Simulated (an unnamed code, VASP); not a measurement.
# AlCo: VASP beside the unnamed code

Wanted: the spread between two codes on one cell, functional and k mesh. The cell is taken from a series of runs on this material, whose earlier steps may have relaxed, scaled, displaced or heated it; both programs get it as it stands.

Main program and level: unnamed code; plane waves, with VASP 6.6.1 beside it; PBEsol.

**1. Starting point**

It takes space group R-3m (No. 166, trigonal). The conventional cell has a = 3.911 Å, b = 3.911 Å, c = 4.939 Å, α = 90.00°, β = 90.00°, γ = 120.00°. Nearest to Al lie 8 Co at 2.40 to 2.47 Å. Nearest to Co lie 8 Al at 2.40 to 2.47 Å. Farther neighbours are not listed.

Structure file:

```cif
data_structure
_symmetry_space_group_name_H-M 'R-3m:H'
_symmetry_Int_Tables_number 166
_cell_length_a 3.9114
_cell_length_b 3.9114
_cell_length_c 4.9389
_cell_angle_alpha 90.000
_cell_angle_beta 90.000
_cell_angle_gamma 120.000
_cell_volume 65.44
loop_
_atom_site_label
_atom_site_type_symbol
_atom_site_symmetry_multiplicity
_atom_site_Wyckoff_symbol
_atom_site_fract_x
_atom_site_fract_y
_atom_site_fract_z
_atom_site_occupancy
Al1 Al 3 a 0.00000 0.00000 0.00000 1
Co1 Co 3 b 0.33333 0.66667 0.16667 1
```

**2. VASP: zone-centre phonons, PBEsol**

Second derivatives magnify differences that forces hide, and they need a tight electronic threshold.

Lines of VASP's logs that name or quote its potential files are left out.

Contents of INCAR:

```
SYSTEM = AlCo
PREC = Accurate
ENCUT = 600
EDIFF = 1E-08
NELM = 120
ISMEAR = 1
SIGMA = 0.2
LREAL = .FALSE.
ALGO = Normal
GGA = PS
NBANDS = 12
LASPH = .TRUE.
LORBIT = 11
LWAVE = .FALSE.
LCHARG = .FALSE.
ISIF = 2
IBRION = 8
GGA_COMPAT = .FALSE.
KPAR = 2
```

Contents of POSCAR:

```
AlCo
1.0
    2.7943442188      0.0285794688      0.0285794688
    0.0285794688      2.7943442188      0.0285794688
    0.0285794688      0.0285794688      2.7943442188
Al Co
1 1
Direct
    0.0000000000      0.0000000000      0.0000000000
    0.5000000000      0.5000000000      0.5000000000
```

Contents of KPOINTS:

```
Automatic mesh
0
Gamma
16 16 16
0 0 0
```

Potentials, in the order of the species: Al and Co (PBE family, release 64).

The run is started by

```console
> mpirun -np 2 vasp_std
```

Numbers of over 12 decimals in the logs are rounded to 6 here.

The log of the run:

```text
[banner, memory and clock lines left out]
running    2 mpi-ranks, on    1 nodes
 distrk:  each k-point on    1 cores,    2 groups
 distr:  one band on    1 cores,    1 groups

 POSCAR found type information on POSCAR AlCo
 POSCAR found :  2 types and       2 ions
|                                                                             |
|               ----> ADVICE to this user running VASP <----                  |
|                                                                             |
|     You enforced a specific xc type in the INCAR file but a different       |
|     [... a line on the potential file left out ...]
|     I HOPE YOU KNOW WHAT YOU ARE DOING!                                     |
|                                                                             |

 LDA part: xc-table for (Slater+PW92), standard interpolation
 POSCAR, INCAR and KPOINTS ok, starting setup
 FFT: planning ... GRIDC
 FFT: planning ... GRID_SOFT
 FFT: planning ... GRID
 WAVECAR not read
 entering main loop
       N       E                     dE             d eps       ncg     rms          rms(c)
DAV:   1     0.399504445080E+02    0.39950E+02   -0.58673E+03 10084   0.120E+03
DAV:   2    -0.131584736388E+02   -0.53109E+02   -0.48952E+02 10340   0.194E+02
DAV:   3    -0.149567578108E+02   -0.17983E+01   -0.17774E+01 11968   0.419E+01
DAV:   4    -0.149846729670E+02   -0.27915E-01   -0.27904E-01 11428   0.468E+00
DAV:   5    -0.149855776051E+02   -0.90464E-03   -0.90462E-03 12152   0.926E-01    0.138E+01
DAV:   6    -0.175756663667E+02   -0.25901E+01   -0.65054E+01 11172   0.112E+02    0.173E+01
DAV:   7    -0.131048328631E+02    0.44708E+01   -0.30202E+01 11224   0.709E+01    0.199E+00
DAV:   8    -0.130688222193E+02    0.36011E-01   -0.20221E-01 11020   0.370E+00    0.116E+00
DAV:   9    -0.130540828465E+02    0.14739E-01   -0.23534E-02 13556   0.196E+00    0.306E-01
DAV:  10    -0.130536060415E+02    0.47680E-03   -0.44564E-04 11720   0.189E-01    0.153E-01
DAV:  11    -0.130535818199E+02    0.24222E-04   -0.23431E-05 12576   0.410E-02    0.654E-03
DAV:  12    -0.130535812725E+02    0.54740E-06   -0.21299E-06 13132   0.158E-02    0.524E-03
DAV:  13    -0.130535812721E+02    0.40507E-09   -0.12039E-07 11872   0.288E-03    0.749E-04
DAV:  14    -0.130535812993E+02   -0.27155E-07   -0.30074E-09  6828   0.622E-04    0.268E-04
DAV:  15    -0.130535813127E+02   -0.13491E-07   -0.67993E-10  5844   0.301E-04    0.919E-05
DAV:  16    -0.130535813100E+02    0.27937E-08   -0.15500E-10  5512   0.114E-04
   1 F= -.13053581E+02 E0= -.13054284E+02  d E =0.210813E-02
 Linear response reoptimize wavefunctions to high precision
DAV:   1    -0.130535813106E+02   -0.65222E-09   -0.32752E-11  5952   0.630E-05
DAV:   2    -0.130535813106E+02    0.34106E-11   -0.10002E-11  5440   0.308E-05
 Linear response DOF=           2
 Linear response progress:
  Degree of freedom:   1/  2
       N       E                     dE             d eps       ncg     rms          rms(c)
RMM:   1    -0.616102215295E-02   -0.61610E-02    0.96268E-04 59225   0.645E-01
RMM:   2    -0.582895505688E-02    0.33207E-03   -0.13351E-04 39853   0.231E-01    0.615E-02
RMM:   3    -0.581562334667E-02    0.13332E-04   -0.11874E-04 42904   0.852E-02    0.302E-02
RMM:   4    -0.589758403125E-02   -0.81961E-04   -0.45821E-05 42849   0.506E-02    0.599E-03
RMM:   5    -0.590564501474E-02   -0.80610E-05   -0.29322E-06 44077   0.126E-02    0.229E-03
RMM:   6    -0.590791233448E-02   -0.22673E-05   -0.15297E-07 44533   0.301E-03    0.829E-04
RMM:   7    -0.590788041028E-02    0.31924E-07   -0.14063E-08 42157   0.138E-03    0.638E-04
RMM:   8    -0.590775171998E-02    0.12869E-06   -0.52759E-09 47264   0.470E-04    0.314E-04
RMM:   9    -0.590803627973E-02   -0.28456E-06   -0.68734E-10 46989   0.133E-04    0.435E-05
RMM:  10    -0.590802137168E-02    0.14908E-07    0.11268E-10 47271   0.497E-05    0.195E-05
RMM:  11    -0.590804540078E-02   -0.24029E-07    0.36477E-11 46793   0.198E-05    0.600E-06
RMM:  12    -0.590804465301E-02    0.74778E-09    0.16043E-11 49484   0.848E-06    0.105E-06
 first order change of Fermi-energy  -0.55324E-04
 force on displaced ion       1 direction 1 :  -8.839   0.704   0.704
 Linear response progress:
  Degree of freedom:   2/  2
       N       E                     dE             d eps       ncg     rms          rms(c)
RMM:   1    -0.167823437338E+00   -0.16782E+00   -0.10389E-01 39189   0.260E+00
RMM:   2    -0.167568193211E+00    0.25524E-03   -0.27248E-03 39772   0.547E-01    0.171E-01
RMM:   3    -0.167479409581E+00    0.88784E-04   -0.18081E-04 41681   0.113E-01    0.102E-01
RMM:   4    -0.167855615538E+00   -0.37621E-03   -0.23520E-04 44439   0.117E-01    0.739E-03
RMM:   5    -0.167822136327E+00    0.33479E-04   -0.55474E-06 46123   0.245E-02    0.533E-03
RMM:   6    -0.167803509630E+00    0.18627E-04   -0.32815E-07 41654   0.674E-03    0.392E-03
RMM:   7    -0.167771624290E+00    0.31885E-04   -0.12503E-07 38784   0.503E-03    0.275E-04
RMM:   8    -0.167767287938E+00    0.43364E-05   -0.23364E-08 48021   0.143E-03    0.192E-04
RMM:   9    -0.167768456083E+00   -0.11681E-05   -0.30226E-09 48490   0.415E-04    0.408E-05
RMM:  10    -0.167768638912E+00   -0.18283E-06   -0.73428E-10 49609   0.122E-04    0.190E-05
RMM:  11    -0.167768598054E+00    0.40858E-07   -0.55847E-10 49181   0.442E-05    0.390E-06
RMM:  12    -0.167768631980E+00   -0.33926E-07   -0.55941E-10 49552   0.215E-05    0.186E-06
RMM:  13    -0.167768639069E+00   -0.70886E-08   -0.55802E-10 49526   0.150E-05    0.424E-07
 first order change of Fermi-energy  -0.94613E-03
 force on displaced ion       2 direction 1 :  -8.835   0.703   0.703
 Linear response finished
```

Parts of OUTCAR (step 2):

```text
ion  position               nearest neighbor table
   1  0.000  0.000  0.000-   2 2.40   2 2.40   2 2.40   2 2.40   2 2.40   2 2.40   2 2.47   2 2.47

  LATTYP: Found a trigonal (rhomboedric) cell.
 ALAT       =     2.7946365032
 COS(alpha) =     0.0205555279

 Subroutine GETGRP returns: Found 12 space group operations
 (whereof 12 operations were pure point group operations)

The static configuration has the point symmetry D_3d.

 Found    417 irreducible k-points:

   k-points           NKPTS =    417   k-points in BZ     NKDIM =    417   number of bands    NBANDS=     12

   dimension x,y,z NGX =    24 NGY =   24 NGZ =   24
   dimension x,y,z NGXF=    48 NGYF=   48 NGZF=   48

   ENCUT  =  600.0 eV  44.10 Ry    6.64 a.u.   5.58  5.58  5.58*2*pi/ulx,y,z

   NELECT =      12.0000    total number of electrons

 k-points in reciprocal lattice and weights: Automatic mesh
   0.00000000  0.00000000  0.00000000       0.000
   0.06250000  0.00000000 -0.00000000       0.001
   0.12500000  0.00000000 -0.00000000       0.001
   0.18750000  0.00000000  0.00000000       0.001
   0.25000000  0.00000000 -0.00000000       0.001
   0.31250000  0.00000000  0.00000000       0.001
   0.37500000  0.00000000  0.00000000       0.001
   0.43750000 -0.00000000 -0.00000000       0.001
   0.50000000  0.00000000 -0.00000000       0.001
[...]
-0.43750000  0.50000000  0.43750000       0.001
   0.50000000  0.50000000  0.50000000       0.000

 average (electrostatic) potential at core
       1 -68.0321       2 -76.8955

  Total        0.8850432      0.8850432      0.8850432     -0.4349853     -0.4349853     -0.4349853
  in kB       65.0085894     65.0085894     65.0085894    -31.9507367    -31.9507367    -31.9507367
  external PRESSURE =      65.0085894 kB  Pullay stress =       0.0000000 kB

  energy-cutoff  :      600.00
  volume of cell :       21.81
      direct lattice vectors                 reciprocal lattice vectors
     2.794344219  0.028579469  0.028579469     0.357939844 -0.003623807 -0.003623807
     0.028579469  2.794344219  0.028579469    -0.003623807  0.357939844 -0.003623807
     0.028579469  0.028579469  2.794344219    -0.003623807 -0.003623807  0.357939844

 POSITION                                       TOTAL-FORCE (eV/Angst)
 -----------------------------------------------------------------------------------
      0.00000      0.00000      0.00000        -0.000000     -0.000000     -0.000000
      1.42575      1.42575      1.42575         0.000000      0.000000      0.000000
 -----------------------------------------------------------------------------------
    total drift:                                0.000000     -0.000000     -0.000000

 Eigenvectors and eigenvalues of the dynamical matrix
 ----------------------------------------------------

   1 f  =   11.224922 THz    70.528263 2PiTHz  374.423083 cm-1    46.422525 meV
             X         Y         Z           dx          dy          dz
      0.000000  0.000000  0.000000    -0.171831   -0.480554    0.652385
      1.425752  1.425752  1.425752     0.116236    0.325072   -0.441308

   2 f  =   11.224922 THz    70.528263 2PiTHz  374.423083 cm-1    46.422525 meV
             X         Y         Z           dx          dy          dz
      0.000000  0.000000  0.000000    -0.654103    0.475862    0.178241
      1.425752  1.425752  1.425752     0.442470   -0.321898   -0.120572

   3 f  =    9.904963 THz    62.234719 2PiTHz  330.394007 cm-1    40.963618 meV
             X         Y         Z           dx          dy          dz
      0.000000  0.000000  0.000000     0.478179    0.478179    0.478179
      1.425752  1.425752  1.425752    -0.323540   -0.323540   -0.323540

   4 f/i=    0.000125 THz     0.000787 2PiTHz    0.004181 cm-1     0.000518 meV
             X         Y         Z           dx          dy          dz
      0.000000  0.000000  0.000000     0.323540    0.323540    0.323540
      1.425752  1.425752  1.425752     0.478179    0.478179    0.478179

   5 f/i=    0.001344 THz     0.008447 2PiTHz    0.044846 cm-1     0.005560 meV
             X         Y         Z           dx          dy          dz
      0.000000  0.000000  0.000000     0.455966   -0.260220   -0.195745
      1.425752  1.425752  1.425752     0.674054   -0.384684   -0.289370

   6 f/i=    0.001344 THz     0.008447 2PiTHz    0.044846 cm-1     0.005560 meV
             X         Y         Z           dx          dy          dz
      0.000000  0.000000  0.000000    -0.037225   -0.376265    0.413490
      1.425752  1.425752  1.425752    -0.055029   -0.556233    0.611262

 ELASTIC MODULI CONTR FROM IONIC RELAXATION (kBar)
 Direction    XX          YY          ZZ          XY          YZ          ZX
 --------------------------------------------------------------------------------
 XX           0.0000      0.0000      0.0000      0.0000      0.0000      0.0000
 YY           0.0000      0.0000      0.0000      0.0000      0.0000      0.0000
 ZZ           0.0000      0.0000      0.0000      0.0000      0.0000      0.0000
 XY           0.0000      0.0000      0.0000      0.0000      0.0000      0.0000
 YZ           0.0000      0.0000      0.0000      0.0000      0.0000      0.0000
 ZX           0.0000      0.0000      0.0000      0.0000      0.0000      0.0000
 --------------------------------------------------------------------------------
```

This run has no spin polarisation, so a moment on Co, if there is one, isn't seen.

(Continued in part 2 of 2.)

[Lines on the potential files, build, host, timing and source positions are cut from VASP's logs without a mark.]

[Logs are printed without paths, hosts, clocks, repeated set-up lines and the standing remarks that a program may print on its own settings, such as how far it seeks lower states.]

[Hosts, paths, dates, database ids (printed as entryN), source tags and the programs' standing remarks are cut or masked in the printed files.]

[VASP runs that did not converge can be left out without a line of their own.]
